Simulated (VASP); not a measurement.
# ZrPbO3 (Amm2) in VASP: Born charges and dielectric tensor with LDA

Aim: the Born charges and dielectric tensor of ZrPbO3 with LDA.

Everything below comes from runs of VASP 6.6.1. Logs are shortened: lines on timing, memory, paths and dates and some standing lists are left out, and cuts for length are marked.

### Step 1. Starting point

It takes space group Amm2 (No. 38, orthorhombic). Conventional cell: a = 4.082 Å, b = 5.821 Å, c = 5.940 Å, α = 90.00°, β = 90.00°, γ = 90.00°. Zr (site symmetry mm2) has 6 O at 2.00 to 2.18 Å as nearest neighbours. Pb (site symmetry mm2) is surrounded by 5 O at 2.33 to 2.62 Å. O (site symmetry m) is surrounded by 2 Zr at 2.00 to 2.18 Å. O (site symmetry mm2) has 2 Zr at 2.06 Å and 1 Pb at 2.33 Å as nearest neighbours.

The cell comes from a database or a generator and needn't be the stable form of this composition.

### Step 2. Born charges and dielectric tensor, LDA

File INCAR:

```
PREC = Accurate
ENCUT = 600
EDIFF = 1E-8
ISMEAR = 0
SIGMA = 0.02
LREAL = False
LASPH = True
NELM = 60
ALGO = Normal
ISIF = 2
LWAVE = False
LCHARG = False
LEPSILON = True
IBRION = 8
NSW = 1
```

File KPOINTS:

```
Automatic mesh
0
Gamma
  8 8 8
```

File POSCAR:

```
ZrPbO3
1.0
    4.0821200000      0.0000000000      0.0000000000
    0.0000000000      2.9106400000      2.9701000000
    0.0000000000     -2.9106400000      2.9701000000
Zr Pb O
1 1 3
Direct
    0.5000000000      0.5071100000      0.5071100000
    0.0000000000      0.9514000000      0.9514000000
    0.5000000000      0.0271100000      0.5629700000
    0.5000000000      0.5629700000      0.0271100000
    0.0000000000      0.5584000000      0.5584000000
```

Potentials or basis: VASP PAW LDA potentials, release 64 (Zr_sv, Pb_d, O).

On the command line:

```
> cat potpaw_LDA.64/Zr_sv/POTCAR potpaw_LDA.64/Pb_d/POTCAR potpaw_LDA.64/O/POTCAR > POTCAR
> mpirun -np 1 vasp_std > vasp.out
```

OUTCAR:

```text
PREC = Accurate
   ENCUT = 600
   EDIFF = 1E-8
   ISMEAR = 0
   LREAL = False
   LASPH = True
   NELM = 60
   ISIF = 2
   LEPSILON = True
   IBRION = 8
   NSW = 1

 ion  position               nearest neighbor table
   1  0.500  0.507  0.507-   3 2.00   4 2.00   5 2.06   5 2.06   3 2.18   4 2.18   2 3.34   2 3.34
                             2 3.57   2 3.57   2 3.57   2 3.57   2 3.88   2 3.88
   2  0.000  0.951  0.951-   5 2.33   4 2.62   3 2.62   3 2.62   4 2.62   5 2.98   5 2.98   1 3.34
                             1 3.34   1 3.57   1 3.57   1 3.57   1 3.57   1 3.88   1 3.88
   3  0.500  0.027  0.563-   1 2.00   1 2.18   2 2.62   2 2.62
   4  0.500  0.563  0.027-   1 2.00   1 2.18   2 2.62   2 2.62
   5  0.000  0.558  0.558-   1 2.06   1 2.06   2 2.33   2 2.98   2 2.98

  LATTYP: Found a base centered orthorhombic cell.
 ALAT       =     5.8212800000
 B/A-ratio  =     1.0204284968
 C/A-ratio  =     0.7012409642

  Lattice vectors:

 A1 = (   0.0000000000,   2.9106400000,  -2.9701000000)
 A2 = (   0.0000000000,   2.9106400000,   2.9701000000)
 A3 = (   4.0821200000,   0.0000000000,   0.0000000000)

Analysis of symmetry for initial positions (statically):
=====================================================================
 Subroutine PRICEL returns:
 Original cell was already a primitive cell.

 Routine SETGRP: Setting up the symmetry group for a
 base centered orthorhombic supercell.

 Subroutine GETGRP returns: Found  4 space group operations
 (whereof  4 operations were pure point group operations)
 out of a pool of  8 trial point group operations.

The static configuration has the point symmetry C_2v.

Analysis of symmetry for dynamics (positions and initial velocities):
=====================================================================
 Subroutine PRICEL returns:
 Original cell was already a primitive cell.

 Routine SETGRP: Setting up the symmetry group for a
 base centered orthorhombic supercell.

 Subroutine GETGRP returns: Found  4 space group operations
 (whereof  4 operations were pure point group operations)
 out of a pool of  8 trial point group operations.

The dynamic configuration has the point symmetry C_2v.

 Subroutine INISYM returns: Found  4 space group operations
 (whereof  4 operations are pure point group operations),
 and found     1 'primitive' translations

----------------------------------------------------------------------------------------

                                     Primitive cell

  volume of cell :      70.5790

  direct lattice vectors                    reciprocal lattice vectors
     4.082120000  0.000000000  0.000000000     0.244970750  0.000000000  0.000000000
     0.000000000  2.910640000  2.970100000     0.000000000  0.171783525  0.168344500
     0.000000000 -2.910640000  2.970100000     0.000000000 -0.171783525  0.168344500

  length of vectors
     4.082120000  4.158523683  4.158523683     0.244970750  0.240519127  0.240519127

  position of ions in fractional coordinates (direct lattice)
     0.500000000  0.507110000  0.507110000
     0.000000000  0.951400000  0.951400000
     0.500000000  0.027110000  0.562970000
     0.500000000  0.562970000  0.027110000
     0.000000000  0.558400000  0.558400000

  ion indices of the primitive-cell ions
   primitive index   ion index
                 1           1
                 2           2
                 3           3
                 4           4
                 5           5

[... 881 lines left out ...]
     0.00000  0.00000  1.76000           (  0.00000  0.00000  0.27276)

 PIEZOELECTRIC TENSOR FIELD DIRECTION 3  (C/m^2)
 -----------------------------------------------------------------------------
    -0.01714  0.00000  0.00000
     0.00000  0.13637  0.00000
     0.00000  0.00000  0.39953

[... ionic steps 4 to 15 ...]

--------------------------------------- Ionic step       16  -------------------------------------------

------------------------ aborting loop because EDIFF is reached ----------------------------------------

--------------------------------------- Ionic step       17  -------------------------------------------

------------------------ aborting loop because EDIFF is reached ----------------------------------------

--------------------------------------- Ionic step       18  -------------------------------------------

 Free energy of the ion-electron system (eV)
  ---------------------------------------------------
  ---------------------------------------------------
  free energy    TOTEN  =        -0.36327089 eV

  energy without entropy =       -0.36327089

------------------------ aborting loop because EDIFF is reached ----------------------------------------

 INTERNAL STRAIN TENSOR  FOR ION    5  DIRECTION 3   (eV/Angst):
 -----------------------------------------------------------------------------
    -6.42059  0.00000  0.00000
     0.00000  0.55725  0.00000
     0.00000  0.00000  6.26869

 MACROSCOPIC STATIC DIELECTRIC TENSOR (including local field effects in DFT)
 ------------------------------------------------------
           6.341197     0.000000     0.000000
           0.000000     6.194209     0.000000
           0.000000     0.000000     5.870091
 ------------------------------------------------------

 PIEZOELECTRIC TENSOR (including local field effects)  for field in x, y, z        (e  Angst)
          XX          YY          ZZ          XY          YZ          ZX
  --------------------------------------------------------------------------------
  x     0.00000     0.00000     0.00000     0.00000     0.00000     0.79100
  y     0.00000     0.00000     0.00000     0.00000     1.28128     0.00000
  z    -0.07549     0.60074     1.76000     0.00000     0.00000     0.00000

 PIEZOELECTRIC TENSOR (including local field effects)  for field in x, y, z        (C/m^2)
          XX          YY          ZZ          XY          YZ          ZX
  --------------------------------------------------------------------------------
  x     0.00000     0.00000     0.00000     0.00000     0.00000     0.17956
  y     0.00000     0.00000     0.00000     0.00000     0.29086     0.00000
  z    -0.01714     0.13637     0.39953     0.00000     0.00000     0.00000

 BORN EFFECTIVE CHARGES (including local field effects) (in |e|, cummulative output)
 ---------------------------------------------------------------------------------
 ion    1
    1     5.62275     0.00000     0.00000
    2     0.00000     5.96764     0.00000
    3     0.00000     0.00000     5.54254
 ion    2
    1     3.95982     0.00000     0.00000
    2     0.00000     3.24533     0.00000
    3     0.00000     0.00000     3.11528
 ion    3
    1    -2.51559     0.00000     0.00000
    2     0.00000    -3.62267    -1.19393
    3     0.00000    -1.21669    -3.03432
 ion    4
    1    -2.51559     0.00000     0.00000
    2     0.00000    -3.62267     1.19393
    3     0.00000     1.21669    -3.03432
 ion    5
    1    -4.55140     0.00000     0.00000
    2     0.00000    -1.96763     0.00000
    3     0.00000     0.00000    -2.58918

 INTERNAL STRAIN TENSOR FOR ION    5 for displacements in x,y,z  (eV/Angst):
          X           Y           Z          XY          YZ          ZX
  --------------------------------------------------------------------------------
  x     0.00000     0.00000     0.00000     0.00000     0.00000     0.52148
  y     0.00000     0.00000     0.00000     0.00000     1.05059     0.00000
  z    -6.42059     0.55725     6.26869     0.00000     0.00000     0.00000

 SECOND DERIVATIVES (NOT SYMMETRIZED)
 ------------------------------------
               1X          1Y          1Z          2X          2Y          2Z          3X          3Y          3Z          4X          4Y          4Z          5X          5Y          5Z
  1X   -13.036462    0.000000    0.000000    2.763402    0.000000    0.000000    0.104549    0.000000    0.000000    0.104549    0.000000    0.000000   10.063963    0.000000    0.000000
  1Y     0.000000  -12.775637    0.000000    0.000000    3.350005    0.000000    0.000000    4.763618    4.125142    0.000000    4.763618   -4.125142    0.000000   -0.101603    0.000000
  1Z     0.000000    0.000000  -13.261590    0.000000    0.000000    3.312607    0.000000    4.381580    4.802978    0.000000   -4.381580    4.802978    0.000000    0.000000    0.343026
  2X     2.756301    0.000000    0.000000   -0.739278    0.000000    0.000000   -1.419038    0.000000    0.000000   -1.419038    0.000000    0.000000    0.821052    0.000000    0.000000
  2Y     0.000000    3.357688    0.000000    0.000000   -2.571312    0.000000    0.000000   -0.086554    0.212727    0.000000   -0.086554   -0.212727    0.000000   -0.613267    0.000000
  2Z     0.000000    0.000000    3.311543    0.000000    0.000000   -7.098642    0.000000    0.151321    0.613547    0.000000   -0.151321    0.613547    0.000000    0.000000    2.560005
  3X     0.075869    0.000000    0.000000   -1.418969    0.000000    0.000000   -1.998414    0.000000    0.000000    0.197909    0.000000    0.000000    3.143605    0.000000    0.000000
  3Y     0.000000    4.758568    4.377268    0.000000   -0.084204    0.151257    0.000000  -10.416366   -6.182925    0.000000    4.380052   -0.113515    0.000000    1.361950    1.767915
  3Z     0.000000    4.121978    4.797645    0.000000    0.213902    0.616083    0.000000   -6.173708   -8.849307    0.000000    0.115212    1.895759    0.000000    1.722615    1.539820
  4X     0.075869    0.000000    0.000000   -1.418969    0.000000    0.000000    0.197909    0.000000    0.000000   -1.998414    0.000000    0.000000    3.143605    0.000000    0.000000
  4Y     0.000000    4.758568   -4.377268    0.000000   -0.084204   -0.151257    0.000000    4.380052    0.113515    0.000000  -10.416366    6.182925    0.000000    1.361950   -1.767915
  4Z     0.000000   -4.121978    4.797645    0.000000   -0.213902    0.616083    0.000000   -0.115212    1.895759    0.000000    6.173708   -8.849307    0.000000   -1.722615    1.539820
  5X     9.951146    0.000000    0.000000    0.803500    0.000000    0.000000    3.099958    0.000000    0.000000    3.099958    0.000000    0.000000  -16.954561    0.000000    0.000000
  5Y     0.000000   -0.111958    0.000000    0.000000   -0.611191    0.000000    0.000000    1.360218    1.721343    0.000000    1.360218   -1.721343    0.000000   -1.997287    0.000000
  5Z     0.000000    0.000000    0.352557    0.000000    0.000000    2.562107    0.000000    1.766798    1.541308    0.000000   -1.766798    1.541308    0.000000    0.000000   -5.997281

 Eigenvectors and eigenvalues of the dynamical matrix
 ----------------------------------------------------

   1 f  =   17.394760 THz   109.294499 2PiTHz  580.226733 cm-1    71.938914 meV
             X         Y         Z           dx          dy          dz
      2.041060  0.000000  3.012335    -0.000000    0.000000    0.198959
      0.000000  0.000000  5.651506    -0.000000   -0.000000   -0.003619
      2.041060 -1.559696  1.752597    -0.000000   -0.581397   -0.342422
      2.041060  1.559696  1.752597    -0.000000    0.581397   -0.342422
      0.000000  0.000000  3.317008     0.000000   -0.000000    0.223273
[... 105 lines left out ...]
  15 f/i=    2.203118 THz    13.842601 2PiTHz   73.488120 cm-1     9.111362 meV
             X         Y         Z           dx          dy          dz
      2.041060  0.000000  3.012335     0.355573    0.000000   -0.000000
      0.000000  0.000000  5.651506    -0.572368   -0.000000   -0.000000
      2.041060 -1.559696  1.752597     0.490123    0.000000   -0.000000
      2.041060  1.559696  1.752597     0.490123   -0.000000   -0.000000
      0.000000  0.000000  3.317008     0.255969    0.000000   -0.000000

--------------------------------------------------------------------------------------------------------

 MACROSCOPIC STATIC DIELECTRIC TENSOR IONIC CONTRIBUTION
 ------------------------------------------------------
           4.839424     0.000000    -0.000000
           0.000000    67.646303     0.000000
          -0.000000     0.000000    15.236045
 ------------------------------------------------------

 ELASTIC MODULI CONTR FROM IONIC RELAXATION (kBar)
 Direction    XX          YY          ZZ          XY          YZ          ZX
 --------------------------------------------------------------------------------
 XX        -600.2445     44.9407   -263.0965      0.0000      0.0000      0.0000
 YY          44.9407   -234.0860   -215.7832     -0.0000     -0.0000     -0.0000
 ZZ        -263.0965   -215.7832   -866.3810      0.0000     -0.0000      0.0000
 XY           0.0000     -0.0000      0.0000    -25.4666      0.0000     -0.0000
 YZ           0.0000     -0.0000      0.0000      0.0000   -617.9536     -0.0000
 ZX           0.0000     -0.0000      0.0000     -0.0000     -0.0000   -103.2071
 --------------------------------------------------------------------------------

 PIEZOELECTRIC TENSOR IONIC CONTR  for field in x, y, z        (C/m^2)
          XX          YY          ZZ          XY          YZ          ZX
  --------------------------------------------------------------------------------
  x     0.00000     0.00000     0.00000    -0.00000    -0.00000     0.42437
  y     0.00000    -0.00000    -0.00000    -0.00000    -4.85997    -0.00000
  z     0.47561    -1.59376    -1.93207    -0.00000     0.00000    -0.00000
```

Run time: 2 h. Hardware: 1 thread of Intel Xeon 6975P-C (Granite Rapids), shared host; peak memory 1.4 GiB.

What came out:

* Band gap on the k mesh: 2.56 eV, indirect (least direct gap 2.81 eV)
* Electronic dielectric tensor (diagonal): 6.34, 6.19, 5.87
* Born charges (mean of the diagonal): Zr +5.71; Pb +3.44; O -3.06, -3.04 e
* Highest phonon frequency at Γ, LO-TO splitting left out: 580 cm⁻¹
* Most unstable mode: 73i cm⁻¹

Phonon frequencies in cm⁻¹ (negative: imaginary):
```csv
q point,frequencies
"(0.000, 0.000, 0.000)",-73 -1 0 0 74 143 171 193 198 214 261 309 529 570 580
```

Electronic dielectric tensor:
```
6.34 0.00 0.00
0.00 6.19 0.00
0.00 0.00 5.87
```

Born effective charge tensors (e):
atom 1, Zr
```
5.62 0.00 0.00
0.00 5.97 0.00
0.00 0.00 5.54
```
atom 2, Pb
```
3.96 0.00 0.00
0.00 3.25 0.00
0.00 0.00 3.12
```
atom 3, O
```
-2.52  0.00  0.00
 0.00 -3.62 -1.19
 0.00 -1.22 -3.03
```
atom 4, O
```
-2.52  0.00  0.00
 0.00 -3.62  1.19
 0.00  1.22 -3.03
```
atom 5, O
```
-4.55  0.00  0.00
 0.00 -1.97  0.00
 0.00  0.00 -2.59
```

Caveat: some modes are imaginary; spin-orbit coupling is left out, which as a rule narrows the gap of such compounds by several tenths of an eV. Expect the measured gap to be larger: semilocal functionals such as LDA lack the derivative discontinuity.
